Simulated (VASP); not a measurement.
# TePd (P6_3/mmc) in VASP: further runs, part 2 of 2

VASP 6.6.1. Earlier steps stand in the parts before.

## 3. Single point, PBEsol (21.65 Å³/atom)

This run uses another cell than the first one, of 21.65 Å³/atom.

Contents of INCAR:

```
PREC     = Accurate       # precision mode
ENCUT    = 520            # plane-wave cutoff, eV
EDIFF    = 1E-7           # SCF threshold, eV
ISMEAR   = 0              # smearing method
SIGMA    = 0.1            # smearing width, eV
LREAL    = F              # projectors in reciprocal space
LASPH    = T              # aspherical terms in the spheres
NELM     = 60             # most SCF steps
ALGO     = Normal         # electronic algorithm
ISIF     = 2              # what is computed and relaxed
LWAVE    = F              # write WAVECAR
LCHARG   = F              # write CHGCAR
GGA      = PS             # functional
NBANDS   = 24             # bands
```

Contents of KPOINTS:

```
regular mesh
0
Gamma
  12 12 8
```

Contents of POSCAR:

```
TePd
1.0
    4.1981239137      0.0000000000      0.0000000000
   -2.0990619569      3.6356819575      0.0000000000
    0.0000000000      0.0000000000      5.6735807856
Te Pd
2 2
Direct
    0.3333333333      0.6666666667      0.2500000000
    0.6666666667      0.3333333333      0.7500000000
    0.0000000000      0.0000000000      0.0000000000
    0.0000000000      0.0000000000      0.5000000000
```

Potentials or basis: VASP PAW PBE potentials, release 64 (Te, Pd).

The run is started by

```console
$ cat potpaw_PBE.64/Te/POTCAR potpaw_PBE.64/Pd/POTCAR > POTCAR
$ mpirun -np 1 vasp_std > vasp.out
```

Run time: 79 s. Hardware: 1 thread of Intel Xeon 6975P-C (Granite Rapids), shared host; peak memory 0.32 GiB.

It converged, with:

| Quantity | Value |
| --- | --- |
| Free energy | -20.4897 eV |
| Pressure | -3.2 GPa |
| Band gap on the k mesh | zero (bands 16 and 17 overlap by 1.30 eV) |

Levels at points of the mesh, in eV from the Fermi level:
```tsv
k point	band 13	band 14	band 15	band 16	band 17	band 18	band 19	band 20
(0.00, 0.00, 0.00)	-1.08	-1.08	-0.18	0.51	1.72	1.72	2.30	3.10
(0.50, 0.00, 0.00)	-2.20	-2.07	-2.03	-1.57	0.87	2.19	3.86	3.96
(0.00, 0.00, 0.50)	-1.81	-1.81	0.83	0.83	0.83	0.83	4.39	4.39
(0.50, 0.00, 0.50)	-2.53	-2.53	-0.41	-0.41	0.41	0.41	3.38	3.38
```

Caveat: the cell stands under tension; the PAW data sets were made with another functional, which shifts forces and pressure a little; spin-orbit coupling is left out, which moves the levels of the heavy elements.

## 4. Single point, PBEsol (22.28 Å³/atom)

This run uses another cell than the first one, of 22.28 Å³/atom.

Contents of INCAR:

```
SYSTEM = TePd
PREC     = Accurate       ! precision mode
ENCUT    = 520            ! plane-wave cutoff, eV
EDIFF    = 1E-7           ! SCF threshold, eV
ISMEAR   = 0              ! smearing method
SIGMA    = 0.1            ! smearing width, eV
LREAL    = .False.        ! projectors in reciprocal space
LASPH    = .True.         ! aspherical terms in the spheres
NELM     = 100            ! most SCF steps
ALGO     = Normal         ! electronic algorithm
ISIF     = 2              ! what is computed and relaxed
LWAVE    = .False.        ! write WAVECAR
LCHARG   = .False.        ! write CHGCAR
GGA      = PS             ! functional
NBANDS   = 24             ! bands
```

Contents of KPOINTS:

```
Automatic mesh
0
Gamma
  12 12 8
  0 0 0
```

Contents of POSCAR:

```
TePd
1.0
    4.2349843247      0.0000000000      0.0000000000
   -2.1174921624      3.6676040098      0.0000000000
    0.0000000000      0.0000000000      5.7376331338
Te Pd
2 2
Direct
    0.3333333333      0.6666666667      0.2500000000
    0.6666666667      0.3333333333      0.7500000000
    0.0000000000      0.0000000000      0.0000000000
    0.0000000000      0.0000000000      0.5000000000
```

Potentials or basis: VASP PAW PBE potentials, release 64 (Te, Pd).

The run is started by

```console
$ cat potpaw_PBE.64/Te/POTCAR potpaw_PBE.64/Pd/POTCAR > POTCAR
$ mpirun -np 1 vasp_std > vasp.out
```

OUTCAR:

```text
SYSTEM = TePd
   PREC = Accurate
   ENCUT = 520
   EDIFF = 1E-7
   ISMEAR = 0
   LREAL = .False.
   LASPH = .True.
   NELM = 100
   ISIF = 2
   GGA = PS

 ion  position               nearest neighbor table
   1  0.333  0.667  0.250-   3 2.83   4 2.83   3 2.83   4 2.83   3 2.83   4 2.83
   2  0.667  0.333  0.750-   3 2.83   4 2.83   3 2.83   4 2.83   3 2.83   4 2.83
   3  0.000  0.000  0.000-   1 2.83   2 2.83   2 2.83   1 2.83   2 2.83   1 2.83   4 2.87   4 2.87

   4  0.000  0.000  0.500-   1 2.83   2 2.83   2 2.83   1 2.83   2 2.83   1 2.83   3 2.87   3 2.87

  LATTYP: Found a hexagonal cell.
[... 852 lines left out ...]
  -------------------------------------------------------------------------------------
  Total       -3.2602465     -3.2602465     -3.2875503      0.0000000      0.0000000      0.0000000
  in kB      -58.6130060    -58.6130060    -59.1038774      0.0000000      0.0000000      0.0000000
  external PRESSURE =     -58.7766298 kB  Pullay stress =       0.0000000 kB

 VOLUME and BASIS-vectors are now :
 -----------------------------------------------------------------------------
  energy-cutoff  :      520.00
  volume of cell :       89.12
      direct lattice vectors                 reciprocal lattice vectors
     4.234984325  0.000000000  0.000000000     0.236128383  0.136328785  0.000000000
    -2.117492162  3.667604010  0.000000000     0.000000000  0.272657571  0.000000000
     0.000000000  0.000000000  5.737633134     0.000000000  0.000000000  0.174287895

 POSITION                                       TOTAL-FORCE (eV/Angst)
 -----------------------------------------------------------------------------------
     -0.00000      2.44507      1.43441         0.000000     -0.000000      0.000000
      2.11749      1.22253      4.30322        -0.000000      0.000000      0.000000
      0.00000      0.00000      0.00000        -0.000000     -0.000000      0.000000
      0.00000      0.00000      2.86882        -0.000000     -0.000000      0.000000
 -----------------------------------------------------------------------------------
    total drift:                               -0.000000      0.000000     -0.000000

  FREE ENERGIE OF THE ION-ELECTRON SYSTEM (eV)
  ---------------------------------------------------
  free  energy   TOTEN  =       -20.4178514133 eV

  energy  without entropy=      -20.4048304532  energy(sigma->0) =      -20.41134093
```

stdout:

```text
POSCAR found type information on POSCAR TePd
 POSCAR found :  2 types and       4 ions
 scaLAPACK will be used
 -----------------------------------------------------------------------------
|                                                                             |
|                                                                             |
|     You enforced a specific xc type in the INCAR file but a different       |
|     I HOPE YOU KNOW WHAT YOU ARE DOING!                                     |
|                                                                             |
 -----------------------------------------------------------------------------

 LDA part: xc-table for (Slater+PW92), standard interpolation
 POSCAR, INCAR and KPOINTS ok, starting setup
 FFT: planning ... GRIDC
 FFT: planning ... GRID_SOFT
 FFT: planning ... GRID
 WAVECAR not read
 entering main loop
```

Wall time 93 s (1 thread of Intel Xeon 6975P-C (Granite Rapids), shared host); peak memory 0.33 GiB.

What came out:

```
Free energy            : -20.4179 eV
Pressure               : -5.9 GPa
Band gap on the k mesh : zero (bands 16 and 17 overlap by 1.27 eV)
```

Levels at points of the mesh, in eV from the Fermi level:
```tsv
k point	band 14	band 15	band 16	band 17	band 18	band 19
(0.00, 0.00, 0.00)	-1.04	-0.19	0.47	1.66	1.66	2.37
(0.50, 0.00, 0.00)	-1.98	-1.94	-1.55	0.83	2.10	3.86
(0.00, 0.00, 0.50)	-1.77	0.80	0.80	0.80	0.80	4.32
(0.50, 0.00, 0.50)	-2.41	-0.37	-0.37	0.38	0.38	3.33
```

Caveat: the cell stands under tension; the PAW data sets were made with another functional, which shifts forces and pressure a little; spin-orbit coupling is left out, which moves the levels of the heavy elements.

## 5. Summary

| cell | gap on the mesh (eV) | pressure (GPa) |
| --- | --- | --- |
| a = 4.152, b = 4.152, c = 5.672 Å, angles 90.0, 90.0, 120.0°, 4 atoms | none | -0.8 |
| a = 4.198, b = 4.198, c = 5.674 Å, angles 90.0, 90.0, 120.0°, 4 atoms | none | -3.2 |
| a = 4.235, b = 4.235, c = 5.738 Å, angles 90.0, 90.0, 120.0°, 4 atoms | none | -5.9 |

Alike in all rows: task single point; level PBEsol; potentials or basis VASP PAW PBE potentials, release 64 (Te, Pd); no spin polarisation; k mesh 12 × 12 × 8; cutoff (eV) 520; smearing gaussian 0.1 eV.

Caveats: the PAW data sets were made with another functional, which shifts forces and pressure a little; spin-orbit coupling is left out, which moves the levels of the heavy elements; the cell stands under tension (at least some runs).

Absolute energies hang on the potentials; compare differences alone.
